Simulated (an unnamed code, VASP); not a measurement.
**Cross-check of Sc2C between VASP and the unnamed code**

Aim: how closely do two programs agree when they are given the same cell, functional and k mesh? The cell is taken from a series of runs on this material, whose earlier steps may have relaxed, scaled, displaced or heated it; both programs get it as it stands.

Program: the unnamed code. Level of theory: plane waves, with VASP 6.6.1 beside it; PBEsol. Results are calculated unless marked as measured.

### 1. Starting point

It takes space group P-3m1 (No. 164, trigonal). Conventional cell: a = 3.288 Å, b = 3.288 Å, c = 5.626 Å, α = 90.00°, β = 90.00°, γ = 120.00°. Nearest to Sc lie 3 C at 2.26 Å. Nearest to C lie 6 Sc at 2.26 Å. Farther neighbours are not listed.

### 2. The unnamed code: relaxation of cell and atoms, PBEsol

The unnamed code runs on its PAW soft_1 files.

The relaxed volume is the usual yardstick between codes: in a stiff, nearly cubic crystal its relative difference is about their pressure difference at one cell divided by the bulk modulus.

File input.yaml:

```yaml
crystal:
  lattice:
    - [3.2879727345, 0.0, 0.0]
    - [-1.6439863672, 2.847467915, 0.0]
    - [0.0, 0.0, 5.6255482851]
  atoms:
    - { symbol: Sc, position: [0.6666666667, 0.3333333333, 0.717136474] }
    - { symbol: Sc, position: [0.3333333333, 0.6666666667, 0.282863526] }
    - { symbol: C, position: [0.0, 0.0, 0.5] }
kpoints:
  mp_grid: { grid: [9, 9, 6] }
hamiltonian:
  xc: pbesol
  pseudopotentials: { kind: paw, paw: { folder: soft_1 }, xc_functional: pbe }
scf:
  occupations: { method: methfessel_paxton, width: 0.2 }
output:
  forces: true
  stress: true
  eigenvalues: true
relax:
  adjacent_minimum: "off"
  f_tol: 0.001
  max_steps: 60
  cell: { stress_tol: 0.01 }
```

On the command line:

```sh
$ dft run input.yaml --threads 4 --pin off --max-ram 12288MiB --backend cpu --events-out ev --progress --plain --runs-dir out
```

Numbers of over 12 decimals in the logs are rounded to 6 here.

Output:

```text
Engine: dft, aarch64-unknown-linux-gnu
Pseudopotentials: kind: paw
Pseudopotential: Sc, paw, valence charge 11, recommended cutoff 420 eV (normal), soft_1/Sc.paw
Pseudopotential: C, paw, valence charge 4, recommended cutoff 420 eV (normal), soft_1/C.paw
Functional definition: PBEsol
  exchange = pbesol_x
  correlation = pbesol_c
Crystal: 3 atoms, lattice volume = 52.669 Å³
Basis set: ecut = 420 eV, 1051 PW (Γ), exchange–correlation on 48×48×80 points (8 copies of the dense FFT grid, shifted against one another)
Bands: 17, of which v1, the nominal top of the filled ones, is band 13 counted from 1 (12 counted from 0)
Symmetry: 12 space group operations
Space group: P-3m1 (ITA 164), of the structure as read, at distance tolerance 3.7e-5 Å
k-points: 62 of 486
Non-local potential: Sc, projectors of the file, l = 0: 3, l = 1: 2, l = 2: 3, l = 3: 1
Non-local potential: C, projectors of the file, l = 0: 2, l = 1: 2, l = 2: 1
PAW form: soft (Blöchl's): semilocal exchange-correlation on the pseudo side does not see the compensation charge
PAW frozen core: Sc, regenerated for the run's functional, and the local potential with it (the file was generated under x = pbe(κ = 0.804, μ = 0.219515), c = pbe(β = 0.066725))
PAW frozen core: C, regenerated for the run's functional, and the local potential with it (the file was generated under x = pbe(κ = 0.804, μ = 0.219515), c = pbe(β = 0.066725))
PAW one-centre angular grid: Sc, 590 points (default); XC on 64 Gauss nodes
PAW one-centre angular grid: C, 110 points (default); XC on 64 Gauss nodes
Initial density: superposition of atomic densities (chi_scale 0.1, normalization cell, long waves kept (reshape's long-wave potential 0.07 eV rms))
Initial wavefunctions: pseudopotential atomic-orbital guess
Functional: x = pbesol(κ = 0.804, μ = 0.123457), c = pbesol(β = 0.046)
SCF iter   1: F=—  HF=-4472.523129 eV  |F-HF|=—  |Δ(HF+E_count)|=         —  Δρ=7.72e-2  dr2=8.13e0  ethr=3.10e-3  ⟨swp⟩=3.7  Hψ=4137  notcnv=0
preconditioner: auto → Kerker (q_TF=auto, 2.425 Å⁻¹)  [metal: Δε(μ)=0.011 eV  Ē_g=6.502 eV  σ=0.200 eV  W_gap=0.05  n_scr=10 (ndim 8)  ℏωp=16.2 eV  f_vac=0.000  D(μ)=2.79/eV (n_scr^D=22)]
SCF iter   2: F=—  HF=-4471.123370 eV  |F-HF|=—  |Δ(HF+E_count)|=    1.40e0  S|Δr|=    0.00e0  Δρ=2.79e-2  dr2=1.38e0  ethr=3.10e-3  ⟨swp⟩=2.0  Hψ=2108  notcnv=0
SCF iter   3: F=—  HF=-4470.889048 eV  |F-HF|=—  |Δ(HF+E_count)|=   2.34e-1  S|Δr|=    0.00e0  Δρ=1.43e-2  dr2=3.34e-1  ethr=3.10e-3  ⟨swp⟩=2.0  Hψ=1699  notcnv=0
SCF iter   4: F=—  HF=-4470.815430 eV  |F-HF|=—  |Δ(HF+E_count)|=   7.36e-2  S|Δr|=    0.00e0  Δρ=1.80e-3  dr2=2.44e-3  ethr=1.28e-3  ⟨swp⟩=2.0  Hψ=1536  notcnv=0
SCF iter   5: F=—  HF=-4470.815200 eV  |F-HF|=—  |Δ(HF+E_count)|=   2.30e-4  S|Δr|=    0.00e0  Δρ=6.26e-4  dr2=2.14e-4  ethr=9.40e-6  ⟨swp⟩=1.9  Hψ=1844  notcnv=0
SCF iter   6: F=—  HF=-4470.815201 eV  |F-HF|=—  |Δ(HF+E_count)|=   1.64e-6  S|Δr|=    0.00e0  Δρ=1.41e-4  dr2=1.45e-5  ethr=8.24e-7  ⟨swp⟩=2.1  Hψ=1705  notcnv=0
SCF iter   7: F=—  HF=-4470.815206 eV  |F-HF|=—  |Δ(HF+E_count)|=   4.18e-6  S|Δr|=    0.00e0  Δρ=3.87e-5  dr2=7.63e-7  ethr=5.59e-8  ⟨swp⟩=2.4  Hψ=1760  notcnv=0
SCF iter   8: F=-4470.815206 eV  HF=-4470.815206 eV  |F-HF|=1.47e-8  |Δ(HF+E_count)|=   5.66e-8  S|Δr|=    0.00e0  Δρ=8.04e-6  dr2=4.82e-8  ethr=3.85e-10  ⟨swp⟩=5.2  Hψ=4647  notcnv=0
SCF 1 converged in 8 iterations: F = -4470.815206 eV  dr2 = 4.82e-8
  greatest PAW one-centre occupation: 0.998 electrons in one spin orbital (limit 2), on the Sc atom at site 1 (counted from 0), in its partial waves of l = 0
relax step   1: F+E_penalty+E_count = -4470.81520558 eV  Δ(F+E_penalty+E_count) = +0.000e0 eV  max|allowed force component| = 8.335e-3 eV/Å  Δτ_max = 0.0000 Å  P = -0.035 GPa  Ω = 52.669 Å³  (8 SCF iters, dr2 threshold 1.00e-7 eV, accepted)
[...]
relax step   2: F+E_penalty+E_count = -4470.81511883 eV  Δ(F+E_penalty+E_count) = +8.675e-5 eV  max|allowed force component| = 3.663e-2 eV/Å  Δτ_max = 0.0049 Å  P = +0.067 GPa  Ω = 52.485 Å³  energy of the carried Pulay correction = +6.065e-5 eV  (6 SCF iters, dr2 threshold 4.34e-9 eV, rejected (line search))
[...]
relax step   3: F+E_penalty+E_count = -4470.81523272 eV  Δ(F+E_penalty+E_count) = -2.714e-5 eV  max|allowed force component| = 9.379e-4 eV/Å  Δτ_max = 0.0011 Å  P = -0.008 GPa  Ω = 52.626 Å³  energy of the carried Pulay correction = +1.398e-5 eV  (9 SCF iters, accepted)
[...]
relax step   4: F+E_penalty+E_count = -4470.81522006 eV  Δ(F+E_penalty+E_count) = +1.266e-5 eV  max|allowed force component| = 9.380e-4 eV/Å  Δτ_max = 0.0000 Å  P = -0.009 GPa  Ω = 52.626 Å³  stress off target by 8.91e-3 GPa  SCF on the basis re-selected at this cell (its energy is not comparable with the rows above)  (4 SCF iters)
basis re-selected at this cell: Δ(F+E_penalty+E_count) = +1.266e-5 eV, ΔP = -0.000 GPa vs the last step (what re-selecting the basis moved, of the pressure what is left beyond the Pulay correction that the steps carried, after the strain that the cell walked since its last selection, with what the two solves' SCF thresholds leave and, on support functions, any second-order correction that the steps lacked; it is no m [...]
SCF converged after 4 iterations
Stability not checked: this state was not tested for a lower state beside it, because cold or Methfessel-Paxton smearing, or corrected tetrahedra, fill the levels in a way that the test cannot read (fill_not_monotonic; see scf.lower_state_search)
Free energy (F): -4470.815220 eV
Harris-Foulkes:  -4470.815220 eV  (|F-HF|=1.82e-12)
Internal energy: -4470.811430 eV  (E = F + TS)
E sigma→0 (E₀):  -4470.814273 eV
Entropy (-TS):   -0.003790 eV (-1.263 meV/atom)
Fermi energy:    9.579093 eV
Step filling:    the computed levels leave a gap of 0.0051 eV = 0.0 smearing widths at the electron count; against every level under it full and every level over it empty, smearing changes F+E_penalty+E_count by -3.390 meV and its σ→0 estimate by -2.442 meV
--- Per-component energies (eV) ---
  E_band       = -309.112843
  E_kinetic    = 500.900947
  E_local      = -1919.097037  (includes V_loc(G=0)·N_el)
  E_nonlocal   = 309.319983
  E_hartree    = 709.827384
  E_xc         = -217.512879
  E_vxc        = -268.810080  (∫ρ·V_xc dr)
  E_paw        = -2028.933481  (= ΣΔE_a)
  E_vpaw       = -351.081522  (= ΣTr[D̂ρ^β])
  E_aug_tail   = 0.000099  (compensation charges beyond the density's cutoff)
  E_ewald      = -1825.595598
  E_core_change = 0.279151  (= ΣΔE_core)
  E_smearing   = -0.003790  (= −TS)
  E_closure    = 0.000000  (closes the sum)
  Σ components = -4470.815220   (vs F -4470.815220, Δ=0.00e0)
--- Forces (eV/Å), atoms counted from 1 ---
  atom   1  Sc     0.00000000     0.00000000    -0.00093799
  atom   2  Sc    -0.00000000    -0.00000000     0.00093799
  atom   3  C      0.00000000     0.00000000     0.00000000
  max |Σ_I F_I| component: 9.25e-18 eV/Å
--- Stress (GPa, compression-positive) ---
       -0.008861      -0.000000       0.000000
       -0.000000      -0.008861       0.000000
        0.000000       0.000000      -0.008915
  P = ⅓ Tr σ = -0.0089 GPa (-0.089 kbar)
--- Band table (eV; the first three rows and the last of 62) ---
  k-point 0: bands = [... 9 lower, 5.7652, 7.3832, 8.2148, 8.2148, 11.3778, 11.5478, 11.5478, 12.3503]
  k-point 1: bands = [... 9 lower, 5.5159, 7.7241, 8.2046, 8.2046, 11.2477, 11.4964, 11.4964, 12.4343]
  k-point 2: bands = [... 9 lower, 5.1496, 8.1845, 8.1845, 8.3318, 10.9258, 11.4035, 11.4035, 12.6240]
  k-point 61: bands = [... 9 lower, 6.8175, 6.8175, 7.6608, 10.1312, 10.1312, 10.6964, 11.4445, 12.3901]
--- Relaxed structure (3 steps of the walk, 2 accepted, 1 SCFs on fresh bases) ---
  F+E_penalty+E_count = -4470.81522006 eV   max|allowed force component| = 9.380e-4 eV/Å   (the final SCF, on the basis selected at the relaxed cell)
  cell:  # Å, volume = 52.6263 Å³
    - [3.287389, -2.8862479671818875e-11, 0]
    - [-1.643694, 2.846962, 0]
    - [-1.3018899345800534e-19, 0, 5.623029]
  atoms:
    - { symbol: Sc, position: [0.666667, 0.333333, 0.717325] }
    - { symbol: Sc, position: [0.333333, 0.666667, 0.282675] }
    - { symbol: C, position: [0.0, 0, 0.500000] }
```

Elapsed: 3.2 s, on 4 threads of Arm Neoverse V2, shared host; peak memory 0.38 GiB.

### 3. VASP: relaxation of cell and atoms, PBEsol

The same cell, functional, mesh and smearing now go to VASP, with its own data sets.

Lines of VASP's logs that name or quote its potential files are left out.

File INCAR:

```
ALGO = Fast
EDIFF = 1E-6
EDIFFG = -0.001
ENCUT = 600
GGA = PS
IBRION = 2
ISIF = 3
ISMEAR = 1
LASPH = True
LCHARG = False
LREAL = False
LWAVE = False
NELM = 100
NSW = 80
PREC = Accurate
SIGMA = 0.2
```

File POSCAR:

```
Sc2C
1.0
    3.2879727345      0.0000000000      0.0000000000
   -1.6439863672      2.8474679150      0.0000000000
    0.0000000000      0.0000000000      5.6255482851
Sc C
2 1
Direct
    0.6666666667      0.3333333333      0.7171364740
    0.3333333333      0.6666666667      0.2828635260
    0.0000000000      0.0000000000      0.5000000000
```

File KPOINTS:

```
k-points
0
Gamma
  9 9 6
```

Potentials, in the order of the species: Sc_sv and C (PBE family, release 64).

On the command line:

```sh
$ mpirun -np 1 vasp_std > vasp.out
```

Output:

```text
[banner, memory and clock lines left out]
POSCAR found type information on POSCAR ScC
 POSCAR found :  2 types and       3 ions
|                                                                             |
|                                                                             |
|     You enforced a specific xc type in the INCAR file but a different       |
|     [... a line on the potential file left out ...]
|     I HOPE YOU KNOW WHAT YOU ARE DOING!                                     |
|                                                                             |

 LDA part: xc-table for (Slater+PW92), standard interpolation
 POSCAR, INCAR and KPOINTS ok, starting setup
 FFT: planning ... GRIDC
 FFT: planning ... GRID_SOFT
 FFT: planning ... GRID
 WAVECAR not read
 entering main loop
N       E                     dE             d eps       ncg     rms          rms(c)
DAV:   1     0.449191128487E+03    0.44919E+03   -0.13925E+04  2108   0.182E+03
DAV:   2     0.561365798706E+01   -0.44358E+03   -0.43762E+03  3196   0.660E+02
DAV:   3    -0.309013435425E+02   -0.36515E+02   -0.35567E+02  3471   0.223E+02
DAV:   4    -0.318868628986E+02   -0.98552E+00   -0.97529E+00  3416   0.287E+01
DAV:   5    -0.319053537714E+02   -0.18491E-01   -0.18482E-01  3615   0.399E+00    0.165E+01
RMM:   6    -0.240744369689E+02    0.78309E+01   -0.38050E+01  2510   0.475E+01    0.406E+00
RMM:   7    -0.241906696964E+02   -0.11623E+00   -0.45380E+00  2628   0.204E+01    0.280E+00
RMM:   8    -0.242063192433E+02   -0.15650E-01   -0.10978E+00  2662   0.787E+00    0.985E-01
RMM:   9    -0.242090853244E+02   -0.27661E-02   -0.14223E-01  2605   0.590E+00    0.704E-01
RMM:  10    -0.242146636750E+02   -0.55784E-02   -0.63121E-02  2737   0.204E+00    0.414E-01
RMM:  11    -0.242152189893E+02   -0.55531E-03   -0.64504E-03  2947   0.889E-01    0.122E-01
RMM:  12    -0.242153717745E+02   -0.15279E-03   -0.26754E-03  2997   0.337E-01    0.463E-02
RMM:  13    -0.242153833788E+02   -0.11604E-04   -0.33106E-04  2818   0.183E-01    0.180E-02
RMM:  14    -0.242153904635E+02   -0.70846E-05   -0.13437E-04  2436   0.801E-02    0.770E-03
RMM:  15    -0.242153923819E+02   -0.19184E-05   -0.40938E-05  2348   0.678E-02    0.743E-03
RMM:  16    -0.242153919557E+02    0.42616E-06   -0.54550E-06  1862   0.464E-02
   1 F= -.24215392E+02 E0= -.24214110E+02  d E =-.242154E+02
[... from here on, the cycles between the ionic steps are left out ...]
   2 F= -.24215356E+02 E0= -.24214103E+02  d E =0.364115E-04
   3 F= -.24215548E+02 E0= -.24214279E+02  d E =-.155747E-03
   4 F= -.24215548E+02 E0= -.24214280E+02  d E =-.156183E-03
   5 F= -.24215548E+02 E0= -.24214280E+02  d E =-.155803E-03
   6 F= -.24215494E+02 E0= -.24214234E+02  d E =-.102110E-03
   7 F= -.24215547E+02 E0= -.24214279E+02  d E =-.154855E-03
   8 F= -.24215556E+02 E0= -.24214289E+02  d E =-.897631E-05
   9 F= -.24215556E+02 E0= -.24214290E+02  d E =-.912085E-05
  10 F= -.24215563E+02 E0= -.24214301E+02  d E =-.710856E-05
  11 F= -.24215564E+02 E0= -.24214304E+02  d E =-.811912E-05
       N       E                     dE             d eps       ncg     rms          rms(c)
DAV:   1    -0.242155664185E+02   -0.19373E-05   -0.76774E-04  3155   0.712E-01    0.136E-02
RMM:   2    -0.242155649917E+02    0.14268E-05   -0.36606E-05  2256   0.728E-02    0.677E-03
RMM:   3    -0.242155648323E+02    0.15939E-06   -0.69103E-06  1823   0.459E-02
  12 F= -.24215565E+02 E0= -.24214306E+02  d E =-.890050E-05
[... lines that VASP prints between these steps are left out, but for these:]
 ZBRENT: interpolating
 ZBRENT: interpolating
 ZBRENT: bisectioning
 ZBRENT: interpolating
 ZBRENT: accuracy reached
 ZBRENT: increasing intervall
 reached required accuracy - stopping structural energy minimisation
```

[end of part 1 of 2]

[Lines on the potential files, build, host, timing and source positions are cut from VASP's logs without a mark.]

[Logs are printed without paths, hosts, clocks, repeated set-up lines and the standing remarks that a program may print on its own settings, such as how far it seeks lower states.]

[Hosts, paths, dates, database ids (printed as entryN), source tags and the programs' standing remarks are cut or masked in the printed files.]

[VASP runs that did not converge can be left out without a line of their own.]
